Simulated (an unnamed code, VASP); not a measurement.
# Si3N4: VASP beside the unnamed code

Wanted: the spread between two codes on one cell, functional and k mesh. The cell is taken from a series of runs on this material, whose earlier steps may have relaxed, scaled, displaced or heated it; both programs get it as it stands.

Program: the unnamed code. Level of theory: plane waves, with VASP 6.6.1 beside it; HSE06. Results are calculated unless marked as measured.

### Step 1. The structure

It takes space group P6_3/m (No. 176, hexagonal). Conventional cell: a = 7.452 Å, b = 7.452 Å, c = 2.848 Å, α = 90.00°, β = 90.00°, γ = 120.00°. Nearest to Si lie 4 N at 1.70 to 1.71 Å. N has 3 Si at 1.70 to 1.71 Å nearest. Nearest to N lie 3 Si at 1.70 Å. Farther neighbours and most contacts between anions are not listed.

Structure file:

```xyz
14
Lattice="7.4523 0.0000 0.0000 -3.7262 6.4539 0.0000 0.0000 0.0000 2.8482" Properties=species:S:1:pos:R:3 pbc="T T T"
Si    5.0558    1.0961    0.7120
Si    1.5786    4.9265    2.1361
Si    3.9751    3.8304    0.7120
Si   -1.3297    5.3578    2.1361
Si    2.1475    1.5273    0.7120
Si   -0.2490    2.6235    2.1361
N    -1.0336    2.1210    0.7120
N     5.0986    0.1654    2.1361
N     2.4061    4.4982    0.7120
N     4.7598    4.3328    2.1361
N    -1.3725    6.2885    0.7120
N     1.3201    1.9556    2.1361
N     3.7262    2.1513    0.7120
N     0.0000    4.3026    2.1361
```

### Step 2. VASP: single point, HSE06

A single point takes one fixed geometry, so differences don't come from the geometry; what else differs is listed under the comparison.

Lines of VASP's logs that name or quote its potential files are left out.

The run reads the wave functions of an earlier VASP run, which isn't shown here.

INCAR

```
SYSTEM = Si3N4
PREC = Accurate
ENCUT = 520
EDIFF = 1E-06
NELM = 100
ISMEAR = 0
SIGMA = 0.01
LREAL = .FALSE.
ALGO = Normal
LHFCALC = .TRUE.
AEXX = 0.25
GGA = PE
HFSCREEN = 0.208
LASPH = .TRUE.
NBANDS = 46
PRECFOCK = Fast
LORBIT = 11
LWAVE = .FALSE.
LCHARG = .FALSE.
ISIF = 2
```

POSCAR

```
Si3N4
1.0
    7.4523120000      0.0000000000      0.0000000000
   -3.7261560000      6.4538915089      0.0000000000
    0.0000000000      0.0000000000      2.8481740000
Si N
6 8
Direct
    0.7633448780      0.1698389151      0.2500000000
    0.5935059629      0.7633448780      0.7500000000
    0.8301610849      0.5935059629      0.2500000000
    0.2366551220      0.8301610849      0.7500000000
    0.4064940371      0.2366551220      0.2500000000
    0.1698389151      0.4064940371      0.7500000000
    0.0256282266      0.3286457592      0.2500000000
    0.6969824673      0.0256282266      0.7500000000
    0.6713542408      0.6969824673      0.2500000000
    0.9743717734      0.6713542408      0.7500000000
    0.3030175327      0.9743717734      0.2500000000
    0.3286457592      0.3030175327      0.7500000000
    0.6666666667      0.3333333333      0.2500000000
    0.3333333333      0.6666666667      0.7500000000
```

KPOINTS

```
Automatic mesh
0
Gamma
3 3 4
0 0 0
```

Potentials, in the order of the species: Si and N (PBE family, release 64).

Launch:

```console
export OMP_NUM_THREADS=3
mpirun -np 1 vasp_std
```

Numbers of over 12 decimals in the logs are rounded to 6 here.

The program printed:

```text
[banner, memory and clock lines left out]
running    1 mpi-ranks, on    1 nodes
 distrk:  each k-point on    1 cores,    1 groups
 distr:  one band on    1 cores,    1 groups
 Offloading initialized ...    1 GPUs detected
 POSCAR found type information on POSCAR SiN
 POSCAR found :  2 types and      14 ions
 LDA part: xc-table for (Slater+PW92), standard interpolation
 found WAVECAR, reading the header
 POSCAR, INCAR and KPOINTS ok, starting setup
 FFT: planning ... GRIDC
 FFT: planning ... GRID_SOFT
 FFT: planning ... GRID
 reading WAVECAR
 the WAVECAR file was read successfully
 initial charge from wavefunction
 entering main loop
       N       E                     dE             d eps       ncg     rms          rms(c)
DAV:   1    -0.136469859951E+03   -0.13647E+03   -0.20224E+00   860   0.755E+00    0.755E+00
DAV:   2    -0.136486375846E+03   -0.16516E-01   -0.61627E-02  1008   0.121E+00    0.552E+00
DAV:   3    -0.136482504509E+03    0.38713E-02   -0.23979E-03  1000   0.229E-01    0.327E+00
DAV:   4    -0.136481259901E+03    0.12446E-02   -0.10552E-03   994   0.124E-01    0.188E+00
DAV:   5    -0.136480916847E+03    0.34305E-03   -0.23381E-04   980   0.611E-02    0.107E+00
DAV:   6    -0.136480803779E+03    0.11307E-03   -0.50605E-05  1004   0.346E-02    0.611E-01
DAV:   7    -0.136480768475E+03    0.35304E-04   -0.17343E-05   996   0.222E-02    0.348E-01
DAV:   8    -0.136480758205E+03    0.10269E-04   -0.51563E-06  1008   0.125E-02    0.198E-01
DAV:   9    -0.136480755428E+03    0.27773E-05   -0.15551E-06   672   0.710E-03    0.114E-01
DAV:  10    -0.136480754910E+03    0.51758E-06   -0.78815E-07   566   0.499E-03
   1 F= -.13648075E+03 E0= -.13648075E+03  d E =-.253878E-11
```

From OUTCAR (step 2):

```text
ion  position               nearest neighbor table
   1  0.763  0.170  0.250-  13 1.70   8 1.70   8 1.70   7 1.71   3 2.94   5 2.94   2 3.00   2 3.00
                             6 3.00   6 3.00
   2  0.594  0.763  0.750-  14 1.70   9 1.70   9 1.70   8 1.71   6 2.94   4 2.94   1 3.00   1 3.00
                             3 3.00   3 3.00
   3  0.830  0.594  0.250-  13 1.70  10 1.70  10 1.70   9 1.71   1 2.94   5 2.94   4 3.00   4 3.00
                             2 3.00   2 3.00
   4  0.237  0.830  0.750-  14 1.70  11 1.70  11 1.70  10 1.71   6 2.94   2 2.94   5 3.00   5 3.00
                             3 3.00   3 3.00
   5  0.406  0.237  0.250-  13 1.70  12 1.70  12 1.70  11 1.71   3 2.94   1 2.94   4 3.00   4 3.00
                             6 3.00   6 3.00
   6  0.170  0.406  0.750-  14 1.70   7 1.70   7 1.70  12 1.71   4 2.94   2 2.94   1 3.00   1 3.00
                             5 3.00   5 3.00
   7  0.026  0.329  0.250-   6 1.70   6 1.70   1 1.71
   8  0.697  0.026  0.750-   1 1.70   1 1.70   2 1.71
   9  0.671  0.697  0.250-   2 1.70   2 1.70   3 1.71
  10  0.974  0.671  0.750-   3 1.70   3 1.70   4 1.71
  11  0.303  0.974  0.250-   4 1.70   4 1.70   5 1.71
  12  0.329  0.303  0.750-   5 1.70   5 1.70   6 1.71
  13  0.667  0.333  0.250-   1 1.70   3 1.70   5 1.70
  14  0.333  0.667  0.750-   4 1.70   6 1.70   2 1.70

  LATTYP: Found a hexagonal cell.
 ALAT       =     7.4523120000
 C/A-ratio  =     0.3821866288

 Subroutine GETGRP returns: Found 12 space group operations
 (whereof  6 operations were pure point group operations)

The static configuration has the point symmetry S_6 .
 The point group associated with its full space group is C_6h.

 Found      9 irreducible k-points:

   k-points           NKPTS =      9   k-points in BZ     NKDIM =     36   number of bands    NBANDS=     46

   dimension x,y,z NGX =    56 NGY =   56 NGZ =   24
   dimension x,y,z NGXF=   112 NGYF=  112 NGZF=   48

   ENCUT  =  520.0 eV  38.22 Ry    6.18 a.u.  13.86 13.86  5.30*2*pi/ulx,y,z

   NELECT =      64.0000    total number of electrons

 k-points in reciprocal lattice and weights: Automatic mesh
   0.00000000  0.00000000  0.00000000       0.028
   0.33333333  0.00000000  0.00000000       0.167
   0.33333333  0.33333333  0.00000000       0.056
   0.00000000  0.00000000  0.25000000       0.056
   0.33333333  0.00000000  0.25000000       0.333
   0.33333333  0.33333333  0.25000000       0.111
   0.00000000  0.00000000  0.50000000       0.028
   0.33333333  0.00000000  0.50000000       0.167
   0.33333333  0.33333333  0.50000000       0.056

  exchange ACFDT corr.  =         0.00000000  see jH, gK, PRB 81, 115126

 average (electrostatic) potential at core
       1 -77.7746       2 -77.7746       3 -77.7746       4 -77.7746       5 -77.7746
       6 -77.7746       7 -55.0423       8 -55.0423       9 -55.0423      10 -55.0423
      11 -55.0423      12 -55.0423      13 -54.6435      14 -54.6435

 E-fermi :   6.4375

 k-point     1 :       0.0000    0.0000    0.0000
  band No.  band energies     occupation
    ...
     28       5.0598      2.00000
     29       5.0598      2.00000
     30       5.9448      2.00000
     31       6.1009      2.00000
     32       6.2667      2.00000
     33      12.5147      0.00000
     34      12.9407      0.00000
     35      13.2971      0.00000
     36      13.2971      0.00000
     37      13.7213      0.00000
    ...

 k-point     2 :       0.3333    0.0000    0.0000
  band No.  band energies     occupation
    ...
     28       4.7173      2.00000
     29       4.9793      2.00000
     30       5.7842      2.00000
     31       6.0519      2.00000
     32       6.2289      2.00000
     33      12.8019      0.00000
     34      13.0105      0.00000
     35      13.2862      0.00000
     36      13.4469      0.00000
     37      14.0391      0.00000
    ...

 k-point     3 :       0.3333    0.3333    0.0000
  band No.  band energies     occupation
    ...
     28       4.6739      2.00000
     29       5.2371      2.00000
     30       5.2371      2.00000
     31       6.1582      2.00000
     32       6.1582      2.00000
     33      13.0242      0.00000
     34      13.1678      0.00000
     35      13.1678      0.00000
     36      13.9403      0.00000
     37      13.9403      0.00000
    ...

  Total       13.1067484     13.1067484     14.1030435     -0.0000010     -0.0000000      0.0000000
  in kB      153.2944171    153.2944171    164.9469243     -0.0000117     -0.0000000      0.0000000
  external PRESSURE =     157.1785861 kB  Pullay stress =       0.0000000 kB

  energy-cutoff  :      520.00
  volume of cell :      136.99
      direct lattice vectors                 reciprocal lattice vectors
     7.452312000  0.000000000  0.000000000     0.134186545  0.077472638 -0.000000000
    -3.726156000  6.453891509  0.000000000     0.000000000  0.154945276  0.000000000
     0.000000000  0.000000000  2.848174000     0.000000000 -0.000000000  0.351102145

 POSITION                                       TOTAL-FORCE (eV/Angst)
 -----------------------------------------------------------------------------------
      5.05584      1.09612      0.71204         0.019554      0.033820      0.000000
      1.57865      4.92655      2.13613        -0.019512      0.033844      0.000000
      3.97512      3.83042      0.71204        -0.039066      0.000025      0.000000
     -1.32968      5.35777      2.13613        -0.019554     -0.033820     -0.000000
      2.14751      1.52735      0.71204         0.019512     -0.033844      0.000000
     -0.24897      2.62347      2.13613         0.039066     -0.000025     -0.000000
     -1.03360      2.12104      0.71204         0.058629      0.038948      0.000000
      5.09864      0.16540      2.13613        -0.004415      0.070249     -0.000000
      2.40608      4.49825      0.71204        -0.063045      0.031301      0.000000
      4.75975      4.33285      2.13613        -0.058629     -0.038948     -0.000000
     -1.37248      6.28849      0.71204         0.004415     -0.070249     -0.000000
      1.32008      1.95564      2.13613         0.063045     -0.031301      0.000000
      3.72616      2.15130      0.71204         0.000000     -0.000000     -0.000000
     -0.00000      4.30259      2.13613         0.000000     -0.000000      0.000000
 -----------------------------------------------------------------------------------
    total drift:                               -0.000006      0.000001      0.000000

  FREE ENERGIE OF THE ION-ELECTRON SYSTEM (eV)
  ---------------------------------------------------
  free  energy   TOTEN  =      -136.4807549105 eV

  energy  without entropy=     -136.4807549105  energy(sigma->0) =     -136.48075491

 total charge
# of ion       s       p       d       tot
------------------------------------------
    1        0.699   1.045   0.000   1.744
    2        0.699   1.045   0.000   1.744
    3        0.699   1.045   0.000   1.744
    4        0.699   1.045   0.000   1.744
    5        0.699   1.045   0.000   1.744
    6        0.699   1.045   0.000   1.744
    7        1.230   2.799   0.000   4.029
    8        1.230   2.799   0.000   4.029
    9        1.230   2.799   0.000   4.029
   10        1.230   2.799   0.000   4.029
   11        1.230   2.799   0.000   4.029
   12        1.230   2.799   0.000   4.029
   13        1.234   2.810   0.000   4.044
   14        1.234   2.810   0.000   4.044
--------------------------------------------------
tot         14.043  28.685   0.000  42.728

[... 3 further parts left out ...]
```

The run ends at a pressure of 15.72 GPa, with forces up to 0.070 eV/Å.

[end of part 1 of 2]

[Lines on the potential files, build, host, timing and source positions are cut from VASP's logs without a mark.]

[Logs are printed without paths, hosts, clocks, repeated set-up lines and the standing remarks that a program may print on its own settings, such as how far it seeks lower states.]

[Hosts, paths, dates, database ids (printed as entryN), source tags and the programs' standing remarks are cut or masked in the printed files.]

[VASP runs that did not converge can be left out without a line of their own.]
